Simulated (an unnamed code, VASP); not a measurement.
## Cross-check of ZrO2 (Cubic zirconia) between VASP and the unnamed code

Aim: how closely do two programs agree when they are given the same cell, functional and k mesh? The cell is taken from a series of runs on this material, whose earlier steps may have relaxed, scaled, displaced or heated it; both programs get it as it stands.

Method: plane waves, with VASP 6.6.1 beside it; LDA, in the unnamed code.

## (1) Starting point

The structure is cubic, space group Fm-3m (No. 225). The conventional cell has a = 4.993 Å, b = 4.993 Å, c = 4.993 Å, α = 90.00°, β = 90.00°, γ = 90.00°. Nearest to O lie 4 Zr at 2.16 Å. Zr has 8 O at 2.16 Å nearest. Farther neighbours and most contacts between anions are not listed.

## (2) VASP: zone-centre phonons, LDA, pair 1

Second derivatives magnify differences that forces hide, and they need a tight electronic threshold.

Lines of VASP's logs that name or quote its potential files are left out.

INCAR reads:

```
SYSTEM = ZrO2
PREC = Accurate
ENCUT = 600
EDIFF = 1E-08
NELM = 120
ISMEAR = 0
SIGMA = 0.01
LREAL = .FALSE.
ALGO = Normal
GGA = PW92
NBANDS = 18
LASPH = .TRUE.
LORBIT = 11
LWAVE = .FALSE.
LCHARG = .FALSE.
ISIF = 2
IBRION = 8
LEPSILON = .TRUE.
GGA_COMPAT = .FALSE.
EFERMI = MIDGAP
KPAR = 2
```

POSCAR reads:

```
ZrO2
1.0
    0.0000000000      2.4963689994      2.4963689994
    2.4963689994      0.0000000000      2.4963689994
    2.4963689994      2.4963689994      0.0000000000
O Zr
2 1
Direct
    0.2500000000      0.2500000000      0.2500000000
    0.7500000000      0.7500000000      0.7500000000
    0.0000000000      0.0000000000      0.0000000000
```

KPOINTS reads:

```
Automatic mesh
0
Gamma
8 8 8
0 0 0
```

PAW data sets: O and Zr_sv (LDA family, release 64).

The run is started by

```console
$ mpirun -np 2 vasp_std
```

Numbers of over 12 decimals in the logs are rounded to 6 here.

Log:

```text
[banner, memory and clock lines left out]
running    2 mpi-ranks, on    1 nodes
 distrk:  each k-point on    1 cores,    2 groups
 distr:  one band on    1 cores,    1 groups

 POSCAR found type information on POSCAR O Zr
 POSCAR found :  2 types and       3 ions
|                                                                             |
|               ----> ADVICE to this user running VASP <----                  |
|                                                                             |
|     You enforced a specific xc type in the INCAR file but a different       |
|     [... a line on the potential file left out ...]
|     I HOPE YOU KNOW WHAT YOU ARE DOING!                                     |
|                                                                             |

 LDA part: xc-table for (Slater(with rela. corr.)+PW92), standard interpolation
 POSCAR, INCAR and KPOINTS ok, starting setup
 FFT: planning ... GRIDC
 FFT: planning ... GRID_SOFT
 FFT: planning ... GRID
 WAVECAR not read
 entering main loop
       N       E                     dE             d eps       ncg     rms          rms(c)
DAV:   1     0.203345154375E+03    0.20335E+03   -0.15691E+04  1044   0.153E+03
DAV:   2    -0.268062849343E+02   -0.23015E+03   -0.22501E+03  1238   0.381E+02
DAV:   3    -0.370443911391E+02   -0.10238E+02   -0.10175E+02  1334   0.787E+01
DAV:   4    -0.374694488651E+02   -0.42506E+00   -0.42471E+00  1504   0.124E+01
DAV:   5    -0.374746315977E+02   -0.51827E-02   -0.51825E-02  1296   0.155E+00    0.277E+01
DAV:   6    -0.315106437307E+02    0.59640E+01   -0.24315E+01  1092   0.415E+01    0.102E+01
DAV:   7    -0.314313778397E+02    0.79266E-01   -0.12822E+00  1374   0.834E+00    0.798E+00
DAV:   8    -0.313758180519E+02    0.55560E-01   -0.23191E-01  1100   0.452E+00    0.126E+00
DAV:   9    -0.313704394756E+02    0.53786E-02   -0.33606E-02  1216   0.136E+00    0.483E-01
DAV:  10    -0.313704553619E+02   -0.15886E-04   -0.42020E-03  1074   0.664E-01    0.252E-01
DAV:  11    -0.313703781422E+02    0.77220E-04   -0.87732E-04  1056   0.296E-01    0.769E-02
DAV:  12    -0.313703535048E+02    0.24637E-04   -0.97154E-05  1130   0.890E-02    0.855E-03
DAV:  13    -0.313703534977E+02    0.71850E-08   -0.26655E-06  1312   0.154E-02    0.462E-03
DAV:  14    -0.313703534330E+02    0.64658E-07   -0.26438E-07  1326   0.393E-03    0.420E-03
DAV:  15    -0.313703534152E+02    0.17762E-07   -0.49576E-08  1110   0.227E-03    0.391E-04
DAV:  16    -0.313703534148E+02    0.45111E-09   -0.35805E-09   528   0.504E-04
   1 F= -.31370353E+02 E0= -.31370353E+02  d E =0.000000E+00
 Linear response reoptimize wavefunctions to high precision
DAV:   1    -0.313703534146E+02    0.16053E-09   -0.25014E-09   978   0.323E-04
DAV:   2    -0.313703534147E+02   -0.37289E-10   -0.94326E-11   528   0.570E-05
 Linear response G [H, r] |phi>, progress :
  Direction:   1
       N       E                     dE             d eps       ncg     rms
RMM:   1    -0.903683208335E+02   -0.90368E+02    0.72756E+02  2330   0.161E+02
RMM:   2    -0.917380105075E+02   -0.13697E+01   -0.21024E+01  1878   0.297E+01
RMM:   3    -0.933776201137E+02   -0.16396E+01   -0.10537E+01  2319   0.100E+01
RMM:   4    -0.935544417322E+02   -0.17682E+00   -0.13547E+00  2459   0.393E+00
RMM:   5    -0.935964405497E+02   -0.41999E-01   -0.24896E-01  2480   0.143E+00
RMM:   6    -0.936031519733E+02   -0.67114E-02   -0.30963E-03  2475   0.586E-01
RMM:   7    -0.936039370762E+02   -0.78510E-03    0.11218E-01  2394   0.251E-01
RMM:   8    -0.936059636925E+02   -0.20266E-02    0.92239E-02  2424   0.122E-01
RMM:   9    -0.936053065939E+02    0.65710E-03    0.81882E-02  2441   0.622E-02
RMM:  10    -0.936059365716E+02   -0.62998E-03    0.61111E-02  2417   0.334E-02
RMM:  11    -0.936058701775E+02    0.66394E-04    0.31766E-02  2386   0.183E-02
RMM:  12    -0.936058624348E+02    0.77427E-05    0.18026E-02  2346   0.105E-02
RMM:  13    -0.936058512494E+02    0.11185E-04    0.11614E-02  2240   0.614E-03
RMM:  14    -0.936058492316E+02    0.20178E-05    0.67366E-03  2095   0.373E-03
RMM:  15    -0.936058465210E+02    0.27106E-05    0.45955E-03  1949   0.236E-03
RMM:  16    -0.936058445486E+02    0.19724E-05    0.27312E-03  1804   0.156E-03
RMM:  17    -0.936058436905E+02    0.85812E-06    0.19200E-03  1655   0.110E-03
RMM:  18    -0.936058429284E+02    0.76211E-06    0.11782E-03  1562   0.816E-04
RMM:  19    -0.936058429861E+02   -0.57776E-07    0.85996E-04  1456   0.653E-04
RMM:  20    -0.936058431625E+02   -0.17632E-06    0.52984E-04  1395   0.553E-04
RMM:  21    -0.936058426787E+02    0.48378E-06    0.39431E-04  1338   0.498E-04
RMM:  22    -0.936058431411E+02   -0.46243E-06    0.23826E-04  1304   0.458E-04
RMM:  23    -0.936058433945E+02   -0.25336E-06    0.17473E-04  1277   0.435E-04
RMM:  24    -0.936058434229E+02   -0.28430E-07    0.11378E-04  1246   0.418E-04
[...]
RMM:  12    -0.429200318778E+00   -0.34172E-06   -0.11742E-05  4777   0.145E-03    0.119E-04
RMM:  13    -0.429200765345E+00   -0.44657E-06   -0.66912E-06  4653   0.773E-04    0.572E-05
RMM:  14    -0.429201254958E+00   -0.48961E-06   -0.44963E-06  4386   0.444E-04    0.696E-05
RMM:  15    -0.429200916902E+00    0.33806E-06   -0.25667E-06  3710   0.263E-04    0.339E-05
RMM:  16    -0.429201135694E+00   -0.21879E-06   -0.17751E-06  3095   0.152E-04    0.791E-06
[...]
Linear response to external field, progress :
  Direction:   3
       N       E                     dE             d eps       ncg     rms          rms(c)
RMM:   1    -0.411449436321E+00   -0.41145E+00   -0.16845E+00  4656   0.390E+00
RMM:   2    -0.426340785837E+00   -0.14891E-01   -0.32373E-02  3968   0.853E-01    0.936E-01
RMM:   3    -0.418706984039E+00    0.76338E-02   -0.16414E-02  3922   0.785E-01    0.515E-01
RMM:   4    -0.425433471184E+00   -0.67265E-02   -0.86653E-03  3976   0.735E-01    0.115E-01
RMM:   5    -0.428528495512E+00   -0.30950E-02   -0.31073E-03  4524   0.257E-01    0.301E-02
RMM:   6    -0.428887070989E+00   -0.35858E-03   -0.69645E-04  4705   0.103E-01    0.214E-02
RMM:   7    -0.429204986229E+00   -0.31792E-03   -0.18828E-04  4644   0.492E-02    0.394E-03
RMM:   8    -0.429164550312E+00    0.40436E-04   -0.84945E-05  4808   0.223E-02    0.287E-03
RMM:   9    -0.429186079550E+00   -0.21529E-04   -0.49065E-05  4895   0.110E-02    0.103E-03
RMM:  10    -0.429193880201E+00   -0.78007E-05   -0.33811E-05  4992   0.524E-03    0.595E-04
RMM:  11    -0.429200821144E+00   -0.69409E-05   -0.19159E-05  4833   0.285E-03    0.843E-05
RMM:  12    -0.429200374702E+00    0.44644E-06   -0.12468E-05  4812   0.148E-03    0.880E-05
RMM:  13    -0.429200663681E+00   -0.28898E-06   -0.76285E-06  4458   0.792E-04    0.805E-05
RMM:  14    -0.429201153558E+00   -0.48988E-06   -0.50741E-06  4402   0.454E-04    0.317E-05
RMM:  15    -0.429201147984E+00    0.55745E-08   -0.32272E-06  3490   0.247E-04    0.377E-05
RMM:  16    -0.429200900572E+00    0.24741E-06   -0.21970E-06  3196   0.163E-04    0.344E-05
RMM:  17    -0.429200984729E+00   -0.84156E-07   -0.14105E-06  2659   0.102E-04    0.213E-05
RMM:  18    -0.429200979646E+00    0.50827E-08   -0.95539E-07  2385   0.745E-05    0.274E-05
RMM:  19    -0.429201091048E+00   -0.11140E-06   -0.63128E-07  2321   0.631E-05    0.138E-05
RMM:  20    -0.429201116695E+00   -0.25647E-07   -0.41647E-07  2072   0.549E-05    0.589E-06
 change of polarisation eV/A/(eV/A) component  3 :     0.002     0.006     0.824
 dielectric tensor                  component  3 :     0.012     0.035     5.794
 Linear response DOF=           2
 Linear response progress:
  Degree of freedom:   1/  2
       N       E                     dE             d eps       ncg     rms          rms(c)
RMM:   1    -0.371570845185E+00   -0.37157E+00    0.16860E-01  7774   0.358E+00
RMM:   2    -0.358265680918E+00    0.13305E-01   -0.10802E-02  6359   0.695E-01    0.226E-01
RMM:   3    -0.359749341509E+00   -0.14837E-02   -0.23693E-03  6818   0.263E-01    0.120E-01
RMM:   4    -0.361651277577E+00   -0.19019E-02   -0.92366E-04  6692   0.181E-01    0.243E-02
RMM:   5    -0.361781821208E+00   -0.13054E-03   -0.36034E-04  7951   0.654E-02    0.698E-03
RMM:   6    -0.361815316383E+00   -0.33495E-04   -0.49465E-05  8186   0.240E-02    0.464E-03
RMM:   7    -0.361796498628E+00    0.18818E-04   -0.10393E-05  7937   0.111E-02    0.132E-03
RMM:   8    -0.361809326772E+00   -0.12828E-04   -0.15472E-05  8161   0.518E-03    0.663E-04
RMM:   9    -0.361814656828E+00   -0.53301E-05   -0.15428E-06  8481   0.257E-03    0.200E-04
RMM:  10    -0.361814072268E+00    0.58456E-06   -0.21190E-06  8589   0.120E-03    0.717E-05
RMM:  11    -0.361813561623E+00    0.51064E-06   -0.55537E-07  8770   0.609E-04    0.444E-05
RMM:  12    -0.361813706160E+00   -0.14454E-06   -0.11566E-06  8560   0.306E-04    0.211E-05
RMM:  13    -0.361813833154E+00   -0.12699E-06   -0.74023E-08  8666   0.166E-04    0.579E-06
RMM:  14    -0.361813808512E+00    0.24642E-07   -0.26198E-07  8676   0.894E-05    0.646E-06
RMM:  15    -0.361813834629E+00   -0.26117E-07   -0.31058E-08  8518   0.495E-05    0.188E-06
RMM:  16    -0.361813845452E+00   -0.10823E-07   -0.84743E-08  8486   0.282E-05    0.677E-07
RMM:  17    -0.361813844319E+00    0.11323E-08    0.11239E-08  7984   0.157E-05    0.112E-06
 first order change of Fermi-energy   0.23008E-04
 force on displaced ion       1 direction 1 : -12.462  -0.000  -0.000
 Born effective charge ion    1 direction 1 :  -2.875   0.000   0.000
 Linear response progress:
  Degree of freedom:   2/  2
       N       E                     dE             d eps       ncg     rms          rms(c)
RMM:   1    -0.709475667673E+00   -0.70948E+00    0.18554E+00  2636   0.122E+01
RMM:   2    -0.663729856624E+00    0.45746E-01   -0.95572E-02  3284   0.219E+00    0.209E-01
RMM:   3    -0.665744829210E+00   -0.20150E-02   -0.30837E-02  3807   0.641E-01    0.786E-02
RMM:   4    -0.667432469806E+00   -0.16876E-02   -0.91086E-03  4831   0.277E-01    0.438E-02
RMM:   5    -0.667758072367E+00   -0.32560E-03   -0.68348E-04  4781   0.989E-02    0.121E-02
RMM:   6    -0.667742674420E+00    0.15398E-04   -0.14427E-04  4950   0.426E-02    0.357E-03
RMM:   7    -0.667722937148E+00    0.19737E-04   -0.27790E-05  4997   0.193E-02    0.136E-03
RMM:   8    -0.667722091156E+00    0.84599E-06   -0.14470E-05  5055   0.931E-03    0.121E-03
RMM:   9    -0.667722465447E+00   -0.37429E-06   -0.11368E-05  4850   0.551E-03    0.313E-04
RMM:  10    -0.667722868711E+00   -0.40326E-06   -0.66671E-06  5084   0.303E-03    0.871E-05
RMM:  11    -0.667723316095E+00   -0.44738E-06   -0.52173E-06  5214   0.183E-03    0.506E-05
RMM:  12    -0.667723450880E+00   -0.13479E-06   -0.32653E-06  5316   0.118E-03    0.755E-05
RMM:  13    -0.667722863820E+00    0.58706E-06   -0.32299E-06  5070   0.826E-04    0.108E-04
RMM:  14    -0.667723121472E+00   -0.25765E-06   -0.21320E-06  5245   0.573E-04    0.114E-04
[...]
RMM:  23    -0.667728149801E+00   -0.70643E-07   -0.20728E-07  4733   0.547E-05    0.175E-05
RMM:  24    -0.667728144762E+00    0.50391E-08   -0.18764E-07  4562   0.421E-05    0.115E-05
RMM:  25    -0.667728126966E+00    0.17796E-07   -0.12794E-07  4648   0.331E-05    0.751E-06
RMM:  26    -0.667728224448E+00   -0.97482E-07   -0.11647E-07  4583   0.258E-05    0.399E-06
RMM:  27    -0.667728290710E+00   -0.66262E-07   -0.77519E-08  4680   0.199E-05    0.182E-06
RMM:  28    -0.667728334827E+00   -0.44117E-07   -0.71865E-08  4410   0.155E-05    0.430E-07
RMM:  29    -0.667728346065E+00   -0.11237E-07   -0.48843E-08  3383   0.119E-05    0.463E-07
RMM:  30    -0.667728354516E+00   -0.84514E-08   -0.45157E-08  3090   0.969E-06    0.459E-07
 first order change of Fermi-energy   0.18455E-04
 force on displaced ion       3 direction 1 :  -7.347   0.000   0.000
 Born effective charge ion    3 direction 1 :   5.750   0.000   0.000
 Born effective charges drift removed
 Linear response finished
```

(Part 1 of 3 ends here.)

[Lines on the potential files, build, host, timing and source positions are cut from VASP's logs without a mark.]

[Logs are printed without paths, hosts, clocks, repeated set-up lines and the standing remarks that a program may print on its own settings, such as how far it seeks lower states.]

[Hosts, paths, dates, database ids (printed as entryN), source tags and the programs' standing remarks are cut or masked in the printed files.]

[VASP runs that did not converge can be left out without a line of their own.]
